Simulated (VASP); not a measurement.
# Dynamics of CsLi2BrCl2 at finite temperature

Wanted: temperature, pressure and structure of CsLi2BrCl2 along a short trajectory. The cell is invented: it takes the structure of a Materials Project entry for CsLi2Cl3 (space group 71 there), with some of its atoms replaced by other elements, volume scaled by an estimate. It may not be a known or stable phase.

Main program and level: VASP 6.6.1; LDA; plane waves and PAW (Cs_sv, Br, Cl, Li); invented cell.

### Step 1. The structure

Symmetry: Immm, No. 71, orthorhombic system. Conventional cell: a = 4.606 Å, b = 5.260 Å, c = 12.453 Å, α = 90.00°, β = 90.00°, γ = 90.00°. Nearest to Cs lie 4 Br at 3.50 Å and 8 Cl at 3.68 to 4.27 Å and 10 Li at 3.83 to 4.24 Å. Br has 2 Li at 2.39 Å and 4 Cs at 3.50 Å nearest. Nearest to Cl lie 4 Li at 2.50 to 2.67 Å and 4 Cs at 3.68 to 4.27 Å. Nearest to Li lie 1 Br at 2.39 Å and 4 Cl at 2.50 to 2.67 Å. It derives from CsLi2Cl3. it takes the structure of a Materials Project entry for CsLi2Cl3 (space group 71 there), with some of its atoms replaced by other elements, volume scaled by an estimate. Farther neighbours and most contacts between anions are not listed.

### Step 2. Relax the host

The later steps need the crystal at this functional's own lattice; a raised cutoff keeps the stress reliable while the cell changes.

File INCAR:

```
SYSTEM = CsLi2BrCl2
PREC = Accurate
ENCUT = 350
EDIFF = 1E-06
NELM = 120
ISMEAR = 0
SIGMA = 0.1
LREAL = .FALSE.
ALGO = Fast
GGA = CA
NBANDS = 22
LORBIT = 11
LWAVE = .FALSE.
LCHARG = .FALSE.
KPAR = 4
IBRION = 2
NSW = 40
ISIF = 3
EDIFFG = -0.02
POTIM = 0.4
MAXMIX = 40
```

File POSCAR:

```
CsLi2BrCl2
1.0
   -2.3029700000      2.6302320000      6.2263880000
    2.3029700000     -2.6302320000      6.2263880000
    2.3029700000      2.6302320000     -6.2263880000
Cs Br Cl Li
1 1 2 2
Direct
    0.5000000000      0.5000000000      0.0000000000
    0.0000000000      0.0000000000      0.0000000000
    0.2699449200      0.7699449200      0.5000000000
    0.7300550800      0.2300550800      0.5000000000
    0.8077430000      0.8077430000      0.0000000000
    0.1922570000      0.1922570000      0.0000000000
```

File KPOINTS:

```
Automatic mesh
0
Gamma
6 6 6
0 0 0
```

PAW data sets: Cs_sv, Br, Cl and Li (LDA family, release 64).

Run with:

```sh
> mpirun -np 4 vasp_std
```

Log:

```text
[banner, memory and clock lines left out]
running    4 mpi-ranks, on    1 nodes
 distrk:  each k-point on    1 cores,    4 groups
 distr:  one band on    1 cores,    1 groups

 POSCAR found type information on POSCAR CsBrClLi
 POSCAR found :  4 types and       6 ions
 LDA part: xc-table for (Slater(with rela. corr.)+CA(PZ))
 , standard interpolation
 POSCAR, INCAR and KPOINTS ok, starting setup
 FFT: planning ... GRIDC
 FFT: planning ... GRID_SOFT
 FFT: planning ... GRID
 WAVECAR not read
 entering main loop
       N       E                     dE             d eps       ncg     rms          rms(c)
DAV:   1     0.163706361011E+03    0.16371E+03   -0.10401E+04  2024   0.882E+02
DAV:   2    -0.945658031515E+01   -0.17316E+03   -0.16579E+03  2950   0.184E+02
DAV:   3    -0.230004067839E+02   -0.13544E+02   -0.13509E+02  2570   0.600E+01
DAV:   4    -0.231639237318E+02   -0.16352E+00   -0.16343E+00  2450   0.803E+00
DAV:   5    -0.231666599076E+02   -0.27362E-02   -0.27358E-02  2540   0.102E+00    0.334E+00
RMM:   6    -0.227251565571E+02    0.44150E+00   -0.69002E-01  2024   0.305E+00    0.223E+00
RMM:   7    -0.226387758809E+02    0.86381E-01   -0.54316E-01  2024   0.249E+00    0.138E+00
RMM:   8    -0.226323365076E+02    0.64394E-02   -0.12763E-01  2024   0.154E+00    0.598E-01
RMM:   9    -0.226245513600E+02    0.77851E-02   -0.21768E-02  2024   0.647E-01    0.259E-01
RMM:  10    -0.226252307551E+02   -0.67940E-03   -0.15906E-02  2024   0.488E-01    0.298E-01
RMM:  11    -0.226244972842E+02    0.73347E-03   -0.23423E-03  2024   0.225E-01    0.712E-02
RMM:  12    -0.226245156153E+02   -0.18331E-04   -0.95603E-04  2024   0.132E-01    0.326E-02
RMM:  13    -0.226244943023E+02    0.21313E-04   -0.66619E-05  1979   0.436E-02    0.137E-02
RMM:  14    -0.226244928809E+02    0.14215E-05   -0.38091E-05  1867   0.257E-02    0.364E-03
RMM:  15    -0.226244928315E+02    0.49395E-07   -0.48172E-06  1726   0.107E-02
   1 F= -.22624493E+02 E0= -.22624493E+02  d E =-.226245E+02
 curvature:   0.00 expect dE= 0.000E+00 dE for cont linesearch  0.000E+00
 trial: gam= 0.00000 g(F)=  0.106E-01 g(S)=  0.445E-01 ort = 0.000E+00 (trialstep = 0.100E+01)
 search vector abs. value=  0.552E-01
 bond charge predicted
       N       E                     dE             d eps       ncg     rms          rms(c)
DAV:   1    -0.228052301317E+02   -0.18074E+00   -0.30490E+00  2474   0.917E+00    0.202E+00
RMM:   2    -0.226956713385E+02    0.10956E+00   -0.48496E-01  2024   0.300E+00    0.115E+00
RMM:   3    -0.226753032953E+02    0.20368E-01   -0.77326E-02  2024   0.136E+00    0.101E+00
RMM:   4    -0.226734329945E+02    0.18703E-02   -0.20670E-02  2024   0.651E-01    0.636E-01
RMM:   5    -0.226719302273E+02    0.15028E-02   -0.26539E-03  2024   0.283E-01    0.452E-01
RMM:   6    -0.226703835992E+02    0.15466E-02   -0.73022E-03  2029   0.346E-01    0.127E-01
RMM:   7    -0.226705026064E+02   -0.11901E-03   -0.22181E-03  2024   0.204E-01    0.754E-02
RMM:   8    -0.226705113256E+02   -0.87192E-05   -0.21476E-04  2026   0.734E-02    0.766E-02
RMM:   9    -0.226705356181E+02   -0.24293E-04   -0.91759E-05  1880   0.360E-02    0.821E-02
RMM:  10    -0.226704481474E+02    0.87471E-04   -0.82928E-05  2024   0.391E-02    0.683E-02
RMM:  11    -0.226704074673E+02    0.40680E-04   -0.27742E-04  2202   0.611E-02    0.188E-02
RMM:  12    -0.226704096710E+02   -0.22037E-05   -0.13782E-05  1842   0.167E-02    0.166E-02
RMM:  13    -0.226704109754E+02   -0.13044E-05   -0.48165E-06  1670   0.889E-03    0.145E-02
RMM:  14    -0.226704108886E+02    0.86777E-07   -0.14469E-06  1307   0.600E-03
   2 F= -.22670411E+02 E0= -.22670411E+02  d E =-.459181E-01
[... from here on, the cycles between the ionic steps are left out ...]
   3 F= -.22693573E+02 E0= -.22693573E+02  d E =-.690804E-01
   4 F= -.22699403E+02 E0= -.22699403E+02  d E =-.749097E-01
   5 F= -.22699421E+02 E0= -.22699421E+02  d E =-.749282E-01
   6 F= -.22705859E+02 E0= -.22705859E+02  d E =-.643757E-02
   7 F= -.22715460E+02 E0= -.22715460E+02  d E =-.160390E-01
   8 F= -.22715754E+02 E0= -.22715754E+02  d E =-.163334E-01
   9 F= -.22718078E+02 E0= -.22718078E+02  d E =-.232368E-02
  10 F= -.22719096E+02 E0= -.22719096E+02  d E =-.334198E-02
  11 F= -.22719164E+02 E0= -.22719164E+02  d E =-.340958E-02
  12 F= -.22719650E+02 E0= -.22719650E+02  d E =-.485693E-03
  13 F= -.22719695E+02 E0= -.22719695E+02  d E =-.531346E-03
  14 F= -.22720180E+02 E0= -.22720180E+02  d E =-.484321E-03
  15 F= -.22721223E+02 E0= -.22721223E+02  d E =-.152732E-02
  16 F= -.22721400E+02 E0= -.22721400E+02  d E =-.170509E-02
  17 F= -.22721214E+02 E0= -.22721214E+02  d E =-.151852E-02
 curvature: -12.68 expect dE=-0.329E-02 dE for cont linesearch -0.103E-03
 ZBRENT: interpolating
 opt :   8.0149  next Energy=   -22.721407 (dE=-0.171E-02)
 bond charge predicted
       N       E                     dE             d eps       ncg     rms          rms(c)
DAV:   1    -0.227196969840E+02    0.15175E-02   -0.69979E-01  2024   0.387E+00    0.340E-01
RMM:   2    -0.227210147962E+02   -0.13178E-02   -0.21058E-02  2024   0.878E-01    0.169E-01
RMM:   3    -0.227220842152E+02   -0.10694E-02   -0.11723E-02  2024   0.494E-01    0.430E-01
RMM:   4    -0.227213827102E+02    0.70151E-03   -0.15192E-03  2024   0.208E-01    0.941E-02
RMM:   5    -0.227215630061E+02   -0.18030E-03   -0.41163E-03  2274   0.235E-01    0.184E-01
RMM:   6    -0.227212719534E+02    0.29105E-03   -0.46947E-04  2024   0.945E-02    0.992E-02
RMM:   7    -0.227212531844E+02    0.18769E-04   -0.25075E-04  1979   0.621E-02    0.150E-01
RMM:   8    -0.227212369520E+02    0.16232E-04   -0.65817E-05  2013   0.415E-02    0.399E-02
RMM:   9    -0.227212603602E+02   -0.23408E-04   -0.56195E-05  1937   0.289E-02    0.539E-02
RMM:  10    -0.227212614860E+02   -0.11258E-05   -0.75073E-06  1697   0.154E-02    0.552E-02
RMM:  11    -0.227212507957E+02    0.10690E-04   -0.24636E-06  1506   0.707E-03    0.505E-02
RMM:  12    -0.227212449013E+02    0.58945E-05   -0.50837E-06  1703   0.929E-03    0.424E-02
RMM:  13    -0.227212401953E+02    0.47059E-05   -0.94928E-06  1789   0.118E-02    0.330E-02
RMM:  14    -0.227212375205E+02    0.26749E-05   -0.19589E-06  1368   0.570E-03    0.316E-02
RMM:  15    -0.227212300953E+02    0.74251E-05   -0.34092E-05  2187   0.201E-02    0.190E-02
RMM:  16    -0.227212315008E+02   -0.14054E-05   -0.98371E-06  1761   0.112E-02    0.182E-02
RMM:  17    -0.227212312599E+02    0.24084E-06   -0.78814E-07  1070   0.427E-03
  18 F= -.22721231E+02 E0= -.22721231E+02  d E =-.153590E-02
 curvature: -23.71 expect dE=-0.380E-02 dE for cont linesearch -0.597E-04
 trial: gam= 0.26787 g(F)=  0.530E-05 g(S)=  0.155E-03 ort = 0.442E-04 (trialstep = 0.293E+01)
 search vector abs. value=  0.240E-03
 reached required accuracy - stopping structural energy minimisation
```

Wall time 12 min (4 MPI ranks of Intel Xeon 6975P-C (Granite Rapids), shared host); peak memory 1.3 GiB.

Lines that name or quote the potential files are left out of all logs, and their timing lines are given in words.

From OUTCAR (step 2):

```text
ion  position               nearest neighbor table
   1  0.500  0.500  0.000-
   2  0.000  0.000  0.000-   5 2.39   6 2.39
   3  0.270  0.770  0.500-   6 2.50   6 2.50   5 2.67   5 2.67
   4  0.730  0.230  0.500-   5 2.50   5 2.50   6 2.67   6 2.67
   5  0.808  0.808  0.000-   2 2.39   4 2.50   4 2.50   3 2.67   3 2.67
   6  0.192  0.192  0.000-   2 2.39   3 2.50   3 2.50   4 2.67   4 2.67

  LATTYP: Found a body centered orthorhombic cell.
 ALAT       =     4.6059400000
 B/A-ratio  =     1.1421043262
 C/A-ratio  =     2.7036340030

 Subroutine GETGRP returns: Found  8 space group operations
 (whereof  8 operations were pure point group operations)

The static configuration has the point symmetry D_2h.

 Found     46 irreducible k-points:

   k-points           NKPTS =     46   k-points in BZ     NKDIM =     46   number of bands    NBANDS=     22

   dimension x,y,z NGX =    48 NGY =   48 NGZ =   48
   dimension x,y,z NGXF=    96 NGYF=   96 NGZF=   96

   ENCUT  =  350.0 eV  25.72 Ry    5.07 a.u.  10.89 10.89 10.89*2*pi/ulx,y,z

   NELECT =      32.0000    total number of electrons

 k-points in reciprocal lattice and weights: Automatic mesh
   0.00000000  0.00000000  0.00000000       0.005
   0.16666667  0.00000000  0.00000000       0.019
   0.33333333  0.00000000 -0.00000000       0.019
   0.50000000  0.00000000  0.00000000       0.009
   0.00000000  0.16666667  0.00000000       0.019
   0.16666667  0.16666667 -0.00000000       0.037
   0.33333333  0.16666667 -0.00000000       0.037
   0.50000000  0.16666667 -0.00000000       0.037
  -0.33333333  0.16666667  0.00000000       0.037
[...]
-0.33333333 -0.33333333  0.33333333       0.009
   0.50000000  0.50000000  0.50000000       0.005

 average (electrostatic) potential at core
       1 -47.3316       2 -69.0833       3 -97.2134       4 -97.2134       5 -28.8635
       6 -28.8635

 E-fermi :   0.6886

 k-point     1 :       0.0000    0.0000    0.0000
  band No.  band energies     occupation
    ...
     12      -0.7498      2.00000
     13      -0.5940      2.00000
     14      -0.1989      2.00000
     15       0.0265      2.00000
     16       0.2278      2.00000
     17       5.1563      0.00000
     18       5.9320      0.00000
     19       6.4901      0.00000
     20       7.2437      0.00000
     21       7.6443      0.00000
    ...

 k-point     2 :       0.1667    0.0000    0.0000
  band No.  band energies     occupation
    ...
     12      -0.8758      2.00000
     13      -0.5047      2.00000
     14      -0.3222      2.00000
     15      -0.0821      2.00000
     16      -0.0135      2.00000
     17       5.4827      0.00000
     18       6.1561      0.00000
     19       6.6605      0.00000
     20       7.1646      0.00000
     21       7.6960      0.00000
    ...

 k-point     3 :       0.3333    0.0000   -0.0000
  band No.  band energies     occupation
    ...
     12      -1.1882      2.00000
     13      -0.9334      2.00000
     14      -0.4615      2.00000
     15      -0.2921      2.00000
     16      -0.2150      2.00000
     17       5.9526      0.00000
     18       6.8227      0.00000
     19       7.0410      0.00000
     20       7.3857      0.00000
     21       7.8095      0.00000
    ...

  Total       -0.1090526      0.0972600      0.0522456      0.0000000      0.0000000      0.0000000
  in kB       -1.2308821      1.0977781      0.5896989      0.0000000      0.0000000      0.0000000
  external PRESSURE =       0.1521983 kB  Pullay stress =       0.0000000 kB

  energy-cutoff  :      350.00
  volume of cell :      141.95
      direct lattice vectors                 reciprocal lattice vectors
    -2.217694016  2.584174155  6.192228118     0.000000000  0.193485412  0.080746379
     2.217694016 -2.584174155  6.192228118     0.225459417  0.000000000  0.080746379
     2.217694016  2.584174155 -6.192228118     0.225459417  0.193485412  0.000000000

 POSITION                                       TOTAL-FORCE (eV/Angst)
 -----------------------------------------------------------------------------------
      0.00000      0.00000      6.19223        -0.000000      0.000000      0.000000
     -0.00000      0.00000      0.00000        -0.000000      0.000000      0.000000
      2.21769      0.00000      3.41629         0.000000      0.000000     -0.003902
     -0.00000      2.58417      2.77594        -0.000000     -0.000000      0.003902
      0.00000      0.00000      9.89578         0.000000      0.000000      0.007311
      0.00000      0.00000      2.48868        -0.000000     -0.000000     -0.007311
 -----------------------------------------------------------------------------------
    total drift:                                0.000000     -0.000000      0.000000

  FREE ENERGIE OF THE ION-ELECTRON SYSTEM (eV)
  ---------------------------------------------------
  free  energy   TOTEN  =       -22.7212312599 eV

  energy  without entropy=      -22.7212312599  energy(sigma->0) =      -22.72123126

 reached required accuracy - stopping structural energy minimisation

 total charge
# of ion       s       p       d       tot
------------------------------------------
    1        1.841   4.686   0.046   6.573
    2        1.602   3.317   0.005   4.923
    3        1.586   3.548   0.000   5.134
    4        1.586   3.548   0.000   5.134
    5        0.075   0.178   0.000   0.253
    6        0.075   0.178   0.000   0.253
--------------------------------------------------
tot          6.765  15.454   0.051  22.270

[... 3 further parts left out ...]
```

The gap is read on the k-mesh alone, so it is an upper bound where the band edges lie off the mesh. The run keeps the 8 symmetry operations of its start, so it cannot find a distortion of lower symmetry.

Step by step:

| step | energy less that of the first step (eV) | largest force (eV/Å) | pressure (GPa) | volume (Å³) |
| --- | --- | --- | --- | --- |
| 1 | 0.0000 | 0.3714 | -1.38 | 150.86 |
| 2 | -0.0459 | 0.3181 | -0.89 | 147.10 |
| 3 | -0.0691 | 0.1819 | 0.81 | 138.92 |
| 4 | -0.0749 | 0.2281 | 0.22 | 141.48 |
| 5 | -0.0749 | 0.2248 | 0.28 | 141.29 |
| 6 | -0.0814 | 0.1711 | 0.14 | 141.66 |
| 7 | -0.0910 | 0.0756 | -0.10 | 142.76 |
| 8 | -0.0913 | 0.0718 | -0.15 | 142.97 |
| 9 | -0.0936 | 0.0576 | -0.03 | 142.30 |
| 10 | -0.0946 | 0.0447 | 0.07 | 141.67 |
| 11 | -0.0947 | 0.0451 | 0.09 | 141.53 |
| 12 | -0.0952 | 0.0310 | 0.00 | 141.96 |
| 13 | -0.0952 | 0.0228 | -0.08 | 142.24 |
| 14 | -0.0957 | 0.0155 | -0.07 | 142.18 |
| 15 | -0.0967 | 0.0084 | -0.01 | 142.00 |
| 16 | -0.0969 | 0.0198 | 0.23 | 141.63 |
| 17 | -0.0967 | 0.0178 | 0.03 | 141.81 |
| 18 | -0.0967 | 0.0073 | 0.02 | 141.95 |

| conventional cell, symmetrised | before | after | change |
| --- | --- | --- | --- |
| a (Å) | 4.606 | 4.435 | -3.7 % |
| b (Å) | 5.260 | 5.168 | -1.8 % |
| c (Å) | 12.453 | 12.384 | -0.5 % |
| volume (Å³/atom) | 25.14 | 23.66 | -5.9 % |

The atoms that moved most (Å, as changes of fractional coordinates times the final cell):

| atom | dx | dy | dz | length |
| --- | --- | --- | --- | --- |
| Li6 | 0.000 | 0.000 | 0.108 | 0.108 |
| Li5 | 0.000 | 0.000 | -0.108 | 0.108 |
| Cl3 | 0.000 | 0.000 | 0.073 | 0.073 |
| Cl4 | 0.000 | 0.000 | -0.073 | 0.073 |

Final coordinates:

```
Cs Br Cl Li
1.0
    -2.21769    2.58417    6.19223
     2.21769   -2.58417    6.19223
     2.21769    2.58417   -6.19223
Cs Br Cl Li
1 1 2 2
Cartesian
  0.0000 0.0000 6.1922
  0.0000 0.0000 0.0000
  2.2177 0.0000 3.4163
  0.0000 2.5842 2.7759
  0.0000 0.0000 9.8958
  0.0000 0.0000 2.4887
```

Numbers from this step:

* electronic cycles: 247
* electrons: 32
* free energy (TOTEN): -22.72 eV
* Fermi energy: 0.6886 eV
* metallic: no
* gap on the k-mesh: 4.928 eV
* least direct gap on the k-mesh: 4.928 eV

The run ended after 18 ionic steps, 0.097 eV below its first step, once forces and stress met EDIFFG = -0.02.

(Part 1 of 3 ends here.)

[Lines on the potential files, build, host, timing and source positions are cut from VASP's logs without a mark.]

[Logs are printed without paths, hosts, clocks, repeated set-up lines and the standing remarks that a program may print on its own settings, such as how far it seeks lower states.]

[Hosts, paths, dates, database ids (printed as entryN), source tags and the programs' standing remarks are cut or masked in the printed files.]

[Runs that stopped without an error message from VASP are left out.]
